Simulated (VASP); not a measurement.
# Si (Fmmm) in VASP: a series of runs

Si is run at these levels: PBE; tasks: single point.

Program: VASP 6.6.1. These are calculated values, not measurements. Logs are shortened: lines on timing, memory, paths and dates and some standing lists are left out, and cuts for length are marked.

**1. The cell of the first run**

The structure is orthorhombic, space group Fmmm (No. 69). Conventional cell: a = 4.845 Å, b = 5.320 Å, c = 9.286 Å, α = 90.00°, β = 90.00°, γ = 90.00°. Si (site symmetry m2m) has 8 Si at 2.42 to 2.90 Å within 3.2 Å. Si (site symmetry mm2) has 8 Si at 2.48 to 2.87 Å within 3.3 Å.

**2. Single point, PBE**

Contents of INCAR:

```
SYSTEM = Si
  ALGO = Normal
  EDIFF = 1E-7
  ENCUT = 520
  GGA = PE
  ISIF = 2
  ISMEAR = 0
  LASPH = .TRUE.
  LCHARG = .FALSE.
  LREAL = .FALSE.
  LWAVE = .FALSE.
  NBANDS = 16
  NELM = 100
  PREC = Accurate
  SIGMA = 0.25
```

Contents of KPOINTS:

```
k-points
0
G
  8 8 8
  0 0 0
```

Contents of POSCAR:

```
Si
1.0
    0.0000000000      2.6598980000      4.6432440000
    2.4222680000      0.0000000000      4.6432440000
    2.4222680000      2.6598980000      0.0000000000
Si
4
Direct
    0.7273940000      0.2726060000      0.7273940000
    0.2726060000      0.7273940000      0.2726060000
    0.7797690000      0.7797690000      0.2202310000
    0.2202310000      0.2202310000      0.7797690000
```

Potentials or basis: VASP PAW PBE potentials, release 64 (Si).

Run with:

```bash
> cat potpaw_PBE.64/Si/POTCAR > POTCAR
> mpirun -np 1 vasp_std > vasp.out
```

OUTCAR:

```text
SYSTEM = Si
   EDIFF = 1E-7
   ENCUT = 520
   GGA = PE
   ISIF = 2
   ISMEAR = 0
   LASPH = .TRUE.
   LREAL = .FALSE.
   NELM = 100
   PREC = Accurate

 ion  position               nearest neighbor table
   1  0.727  0.273  0.727-   2 2.42   2 2.43   2 2.43   3 2.51   4 2.51   3 2.87   4 2.87   2 2.90

   2  0.273  0.727  0.273-   1 2.42   1 2.43   1 2.43   3 2.51   4 2.51   4 2.87   3 2.87   1 2.90

   3  0.780  0.780  0.220-   4 2.48   4 2.48   1 2.51   2 2.51   4 2.72   4 2.72   2 2.87   1 2.87

   4  0.220  0.220  0.780-   3 2.48   3 2.48   1 2.51   2 2.51   3 2.72   3 2.72   2 2.87   1 2.87

  LATTYP: Found a face centered orthorhombic cell.
 ALAT       =     4.8445360000
 B/A-ratio  =     1.0981022744
 C/A-ratio  =     1.9168993687

  Lattice vectors:

 A1 = (   0.0000000000,   2.6598980000,   4.6432440000)
 A2 = (   2.4222680000,   0.0000000000,   4.6432440000)
 A3 = (   2.4222680000,   2.6598980000,   0.0000000000)

Analysis of symmetry for initial positions (statically):
=====================================================================
 Subroutine PRICEL returns:
 Original cell was already a primitive cell.

 Routine SETGRP: Setting up the symmetry group for a
 face centered orthorhombic supercell.

 Subroutine GETGRP returns: Found  8 space group operations
 (whereof  8 operations were pure point group operations)
 out of a pool of  8 trial point group operations.

The static configuration has the point symmetry D_2h.

Analysis of symmetry for dynamics (positions and initial velocities):
=====================================================================
 Subroutine PRICEL returns:
 Original cell was already a primitive cell.

 Routine SETGRP: Setting up the symmetry group for a
 face centered orthorhombic supercell.

 Subroutine GETGRP returns: Found  8 space group operations
 (whereof  8 operations were pure point group operations)
 out of a pool of  8 trial point group operations.

The dynamic configuration has the point symmetry D_2h.

 Subroutine INISYM returns: Found  8 space group operations
 (whereof  8 operations are pure point group operations),
 and found     1 'primitive' translations

----------------------------------------------------------------------------------------

                                     Primitive cell

  volume of cell :      59.8327

  direct lattice vectors                    reciprocal lattice vectors
     0.000000000  2.659898000  4.643244000    -0.206418117  0.187977133  0.107683335
     2.422268000  0.000000000  4.643244000     0.206418117 -0.187977133  0.107683335
     2.422268000  2.659898000  0.000000000     0.206418117  0.187977133 -0.107683335

  length of vectors
     5.351146813  5.237088610  3.597560234     0.299231586  0.299231586  0.299231586

  position of ions in fractional coordinates (direct lattice)
     0.727394000  0.272606000  0.727394000
     0.272606000  0.727394000  0.272606000
     0.779769000  0.779769000  0.220231000
     0.220231000  0.220231000  0.779769000

  ion indices of the primitive-cell ions
   primitive index   ion index
                 1           1
                 2           2
                 3           3
                 4           4

----------------------------------------------------------------------------------------

 KPOINTS: k-points

Automatic generation of k-mesh.
 Grid dimensions read from file:
 generate k-points for:    8    8    8

 Generating k-lattice:

  Cartesian coordinates                     Fractional coordinates (reciprocal lattice)
    -0.025802265  0.023497142  0.013460417     0.125000000  0.000000000  0.000000000
     0.025802265 -0.023497142  0.013460417     0.000000000  0.125000000  0.000000000
     0.025802265  0.023497142 -0.013460417     0.000000000  0.000000000  0.125000000

  Length of vectors
     0.037403948  0.037403948  0.037403948

  Shift w.r.t. Gamma in fractional coordinates (k-lattice)
     0.000000000  0.000000000  0.000000000

 Subroutine IBZKPT returns following result:
 ===========================================

 Found     95 irreducible k-points:

 Following reciprocal coordinates:
            Coordinates               Weight
  0.000000  0.000000  0.000000      1.000000
  0.125000  0.000000  0.000000      8.000000
  0.250000  0.000000  0.000000      8.000000
  0.375000  0.000000  0.000000      8.000000
  0.500000  0.000000  0.000000      4.000000
  0.125000  0.125000  0.000000      2.000000
[... 16 lines left out ...]
  0.250000  0.000000  0.125000      8.000000
  0.375000  0.000000  0.125000      8.000000
 [... further k-points ...]
   k-points           NKPTS =     95   k-points in BZ     NKDIM =     95   number of bands    NBANDS=     16
   number of dos      NEDOS =    301   number of ions     NIONS =      4
   total plane-waves  NPLWV =  44800
   dimension x,y,z NGX =    40 NGY =   40 NGZ =   28
   dimension x,y,z NGXF=    80 NGYF=   80 NGZF=   56
   ions per type =               4
   NGX,Y,Z   is equivalent  to a cutoff of  12.43, 12.70, 12.94 a.u.
   NGXF,Y,Z  is equivalent  to a cutoff of  24.85, 25.40, 25.88 a.u.
 SYSTEM =  Si
   PREC   = accura    normal or accurate (medium, high low for compatibility)
   ISTART =      0    job   : 0-new  1-cont  2-samecut
   ICHARG =      2    charge: 1-file 2-atom 10-const
   ISPIN  =      1    spin polarized calculation?
   LNONCOLLINEAR =      F non collinear calculations
   LSORBIT =      F    spin-orbit coupling
   LASPH  =      T    aspherical Exc in radial PAW
   ENCUT  =  520.0 eV  38.22 Ry    6.18 a.u.   9.95  9.74  6.69*2*pi/ulx,y,z
   NELM   =    100;   NELMIN=  2; NELMDL= -5     # of ELM steps
   EDIFF  = 0.1E-06   stopping-criterion for ELM
   LREAL  =      F    real-space projection
   EDIFFG = 0.1E-05   stopping-criterion for IOM
   NSW    =      0    number of steps for IOM
   IBRION =     -1    ionic relax: 0-MD 1-quasi-New 2-CG
   NFREE  =      0    steps in history (QN), initial steepest desc. (CG)
   ISIF   =      2    stress and relaxation
   ISYM   =      2    0-nonsym 1-usesym 2-fastsym
   POTIM  = 0.5000    time-step for ionic-motion
   TEBEG  =    0.0;   TEEND  =   0.0 temperature during run
   PSTRESS=    0.0 pullay stress
   NELECT =      16.0000    total number of electrons
   NUPDOWN=      -1.0000    fix difference up-down
   EMIN   =  10.00;   EMAX   =-10.00  energy-range for DOS
   EFERMI =   0.00;   METHOD = LEGACY
   ISMEAR =     0;   SIGMA  =   0.25  broadening in eV -4-tet -1-fermi 0-gaus
   EFERMI_NEDOS =   21; number of points for ismear=-14 and -15
   IALGO  =     38    algorithm
   IMIX   =      4    mixing-type and parameters
     AMIX     =   0.40;   BMIX     =  1.00
     AMIX_MAG =   1.60;   BMIX_MAG =  1.00
  volume/ion in A,a.u.               =      14.96       100.94
  Fermi-wavevector in a.u.,A,eV,Ry     =   1.054715  1.993123 15.135454  1.112424
  Thomas-Fermi vector in A             =   2.189886
   LORBIT       =      0    0 simple, 1 ext, 2 COOP (PROOUT), +10 PAW based schemes
   GGA     = PE    functional components
   LHFCALC =     F    Hartree Fock is set to
   AEXX    =    0.0000 exact exchange contribution
   IVDW    =     0    specifies the selected vdW correction
   LEPSILON=     F    determine dielectric tensor
   LRPA    =     F    only Hartree local field effects (RPA)
 non-spin polarized calculation
 Gauss-broadening in eV      SIGMA  =   0.25
  energy-cutoff  :      520.00
  volume of cell :       59.83
 maximum number of plane-waves:      1630
   NGX = 19   NGY = 19   NGZ = 13

 number of electron      16.0000000 magnetization

 Free energy of the ion-electron system (eV)
  ---------------------------------------------------
  ext. energy  EPLUGINS =         0.00000000
  ---------------------------------------------------
  free energy    TOTEN  =       -20.49455954 eV

  energy without entropy =      -20.44855823  energy(sigma->0) =      -20.47155889

 E-fermi :   9.3782     XC(G=0): -10.9801

 val. band max:        9.3454752214   @ k =   0.1250   0.0000   0.1250
 cond. band min:       9.3796490182   @ k =   0.5000   0.5000   0.0000
 fundamental gap:      0.0341737968
 Fermi energy:         9.3782320539

 k-point     1 :       0.0000    0.0000    0.0000
  band No.  band energies     occupation
      1      -4.5257      2.00000
      2       1.5955      2.00000
      3       2.5380      2.00000
      4       6.6483      2.00000
      5       7.0926      2.00000
      6       7.1100      2.00000
[... 8 lines left out ...]
     15      17.8600      0.00000
     16      17.9898      0.00000

 k-point     2 :       0.1250    0.0000    0.0000
  band No.  band energies     occupation
      1      -4.3249      2.00000
      2       1.3288      2.00000
      3       3.1601      2.00000
      4       4.9022      2.00000
      5       5.7462      2.00000
      6       6.9250      2.00000
[... 8 lines left out ...]
     15      17.2586      0.00000
     16      17.9590      0.00000

 k-point     3 :       0.2500    0.0000    0.0000
  band No.  band energies     occupation
      1      -3.7240      2.00000
      2       1.1589      2.00000
      3       2.4886      2.00000
      4       4.0956      2.00000
      5       4.5871      2.00000
      6       7.1138      2.00000
[... 8 lines left out ...]
     15      16.1386      0.00000
     16      17.4496      0.00000

 k-point     4 :       0.3750    0.0000    0.0000
  band No.  band energies     occupation
      1      -2.7284      2.00000
      2       0.4090      2.00000
      3       1.3254      2.00000
      4       2.8862      2.00000
      5       6.1662      2.00000
      6       7.4892      2.00000
[... 8 lines left out ...]
     15      16.9591      0.00000
     16      17.1878      0.00000
[... 324 lines left out ...]
 k-point    22 :       0.1250    0.0000    0.1250
  band No.  band energies     occupation
      1      -4.2074      2.00000
      2       1.8930      2.00000
      3       2.8204      2.00000
      4       4.9625      2.00000
      5       5.4139      2.00000
      6       6.1597      2.00000
[... 8 lines left out ...]
     15      17.6671      0.00000
     16      17.7929      0.00000

 k-point    23 :       0.2500    0.0000    0.1250
  band No.  band energies     occupation
      1      -3.6898      2.00000
      2       1.9181      2.00000
      3       3.0148      2.00000
      4       3.7374      2.00000
      5       4.1600      2.00000
      6       6.2345      2.00000
[... 8 lines left out ...]
     15      16.1450      0.00000
     16      16.9585      0.00000

 k-point    24 :       0.3750    0.0000    0.1250
  band No.  band energies     occupation
      1      -2.7760      2.00000
      2       0.9767      2.00000
      3       1.9889      2.00000
      4       2.7309      2.00000
      5       5.3661      2.00000
      6       6.9305      2.00000
[... 8 lines left out ...]
     15      16.5805      0.00000
     16      17.0154      0.00000

 [... further k-points ...]
[... 5 lines left out ...]
  --------------------------------------------------------------------------------------
  -------------------------------------------------------------------------------------
  Total        1.3663170      1.3470003      0.9857737     -0.0000000      0.0000000      0.0000000
  in kB       36.5867111     36.0694559     26.3966697     -0.0000000      0.0000000      0.0000000
  external PRESSURE =      33.0176122 kB  Pullay stress =       0.0000000 kB

 VOLUME and BASIS-vectors are now :
 -----------------------------------------------------------------------------
  energy-cutoff  :      520.00
  volume of cell :       59.83
      direct lattice vectors                 reciprocal lattice vectors
     0.000000000  2.659898000  4.643244000    -0.206418117  0.187977133  0.107683335
     2.422268000  0.000000000  4.643244000     0.206418117 -0.187977133  0.107683335
     2.422268000  2.659898000  0.000000000     0.206418117  0.187977133 -0.107683335

 POSITION                                       TOTAL-FORCE (eV/Angst)
 -----------------------------------------------------------------------------------
      2.42227      3.86959      4.64324         0.000000      0.006873      0.000000
      2.42227      1.45021      4.64324         0.000000     -0.006873      0.000000
      2.42227      2.65990      7.24132         0.000000      0.000000     -0.116313
      2.42227      2.65990      2.04517         0.000000      0.000000      0.116313
 -----------------------------------------------------------------------------------
    total drift:                               -0.000000     -0.000000      0.000000

  FREE ENERGIE OF THE ION-ELECTRON SYSTEM (eV)
  ---------------------------------------------------
  free  energy   TOTEN  =       -20.4945595447 eV

  energy  without entropy=      -20.4485582274  energy(sigma->0) =      -20.47155889
```

Run time: 84 s. Hardware: 1 thread of Intel Xeon Platinum 8259CL at 2.50GHz (Skylake/Cascade Lake), shared host; peak memory 0.22 GiB.

Results:

| Quantity | Value |
| --- | --- |
| Free energy | -20.4946 eV |
| Pressure | 3.3 GPa |
| Largest force | 0.116 eV/Å |
| Band gap on the k mesh | zero (band 8 reaches 11.08 eV, above the bottom of band 9 at 7.33 eV) |

Forces in eV/Å, atoms in the order of the input:
```
Si   0.000  0.007  0.000
Si   0.000 -0.007  0.000
Si   0.000  0.000 -0.116
Si   0.000  0.000  0.116
```

**3. Single point, PBE**

Contents of INCAR:

```
SYSTEM = Si
  PREC = Accurate
  ENCUT = 520
  EDIFF = 1E-6
  ISMEAR = 0
  SIGMA = 0.15
  LREAL = .False.
  LASPH = .True.
  NELM = 100
  ALGO = Normal
  ISIF = 2
  LWAVE = .False.
  LCHARG = .False.
  GGA = PE
  NBANDS = 16
```

Contents of KPOINTS:

```
Automatic mesh
0
Gamma
  8 8 8
  0 0 0
```

POSCAR is that of step 2.

Potentials or basis: VASP PAW PBE potentials, release 64 (Si).

Run with:

```bash
> cat potpaw_PBE.64/Si/POTCAR > POTCAR
> mpirun -np 1 vasp_std > vasp.out
```

Wall time 78 s (1 thread of Intel Xeon Platinum 8259CL at 2.50GHz (Skylake/Cascade Lake), shared host); peak memory 0.22 GiB.

The run converged. Its results:

| Item | Value |
| --- | --- |
| Free energy | -20.4795 eV |
| Pressure | 3.3 GPa |
| Largest force | 0.113 eV/Å |
| Band gap on the k mesh | zero (band 8 reaches 11.08 eV, above the bottom of band 9 at 7.33 eV) |

Forces on the atoms (eV/Å):
```
Si   0.000  0.012  0.000
Si   0.000 -0.012  0.000
Si   0.000  0.000 -0.113
Si   0.000  0.000  0.113
```

Stress tensor (GPa, compression positive):
```
3.79 0.00 0.00
0.00 3.73 0.00
0.00 0.00 2.43
```

Levels at points of the mesh, in eV from the Fermi level:
| k point | band 4 | band 5 | band 6 | band 7 | band 8 | band 9 | band 10 | band 11 | band 12 | band 13 |
| --- | --- | --- | --- | --- | --- | --- | --- | --- | --- | --- |
| (0.00, 0.00, 0.00) | -2.72 | -2.27 | -2.26 | -1.90 | -1.87 | -1.36 | 1.24 | 1.81 | 5.06 | 6.20 |
| (0.50, 0.00, 0.00) | -7.20 | -1.65 | -1.40 | -1.27 | 0.23 | 0.41 | 0.56 | 3.08 | 3.12 | 4.48 |
| (0.50, 0.50, 0.00) | -3.65 | -2.67 | -2.45 | 0.01 | 0.99 | 1.86 | 2.83 | 2.93 | 3.29 | 3.86 |
| (0.50, 0.00, 0.50) | -6.84 | -5.62 | -5.20 | -2.98 | -2.55 | -2.04 | -1.74 | 5.18 | 6.19 | 7.47 |
| (0.00, 0.50, 0.50) | -6.95 | -6.92 | -6.46 | -2.47 | -2.07 | -1.77 | 1.31 | 4.59 | 5.24 | 5.74 |

**4. Single point, PBE**

Contents of INCAR:

```
SYSTEM = Si
ALGO = Normal
EDIFF = 1E-7
ENCUT = 520
GGA = PE
ISIF = 2
ISMEAR = 0
LASPH = .TRUE.
LCHARG = .TRUE.
LELF = .TRUE.
LREAL = .FALSE.
LVHAR = .TRUE.
LWAVE = .FALSE.
NBANDS = 16
NELM = 60
PREC = Accurate
SIGMA = 0.1
```

Contents of KPOINTS:

```
k-points
0
G
  8 8 8
  0 0 0
```

POSCAR is that of step 3.

Run with:

```bash
> cat potpaw_PBE.64/Si/POTCAR > POTCAR
> mpirun -np 1 vasp_std > vasp.out
```

Wall time 90 s (1 thread of Intel Xeon Platinum 8259CL at 2.50GHz (Skylake/Cascade Lake), shared host); peak memory 0.22 GiB.

The run converged. Its results:

* Free energy: -20.4746 eV
* Pressure: 3.3 GPa
* Largest force: 0.113 eV/Å
* Band gap on the k mesh: zero (band 8 reaches 11.08 eV, above the bottom of band 9 at 7.33 eV)

Forces on the atoms (eV/Å):
```
Si   0.000  0.017  0.000
Si   0.000 -0.017  0.000
Si   0.000  0.000 -0.113
Si   0.000  0.000  0.113
```

Stress tensor (GPa, compression positive):
```
3.80 0.00 0.00
0.00 3.83 0.00
0.00 0.00 2.33
```

Levels at points of the mesh, in eV from the Fermi level:
| k point | band 5 | band 6 | band 7 | band 8 | band 9 | band 10 | band 11 | band 12 |
| --- | --- | --- | --- | --- | --- | --- | --- | --- |
| (0.00, 0.00, 0.00) | -2.27 | -2.25 | -1.89 | -1.86 | -1.35 | 1.25 | 1.82 | 5.07 |
| (0.50, 0.00, 0.00) | -1.65 | -1.40 | -1.26 | 0.23 | 0.42 | 0.57 | 3.09 | 3.13 |
| (0.50, 0.50, 0.00) | -2.67 | -2.44 | 0.02 | 1.00 | 1.87 | 2.83 | 2.94 | 3.30 |
| (0.50, 0.00, 0.50) | -5.61 | -5.19 | -2.97 | -2.54 | -2.03 | -1.74 | 5.19 | 6.20 |
| (0.00, 0.50, 0.50) | -6.91 | -6.46 | -2.47 | -2.07 | -1.76 | 1.31 | 4.60 | 5.25 |

(Part 1 of 2 ends here.)
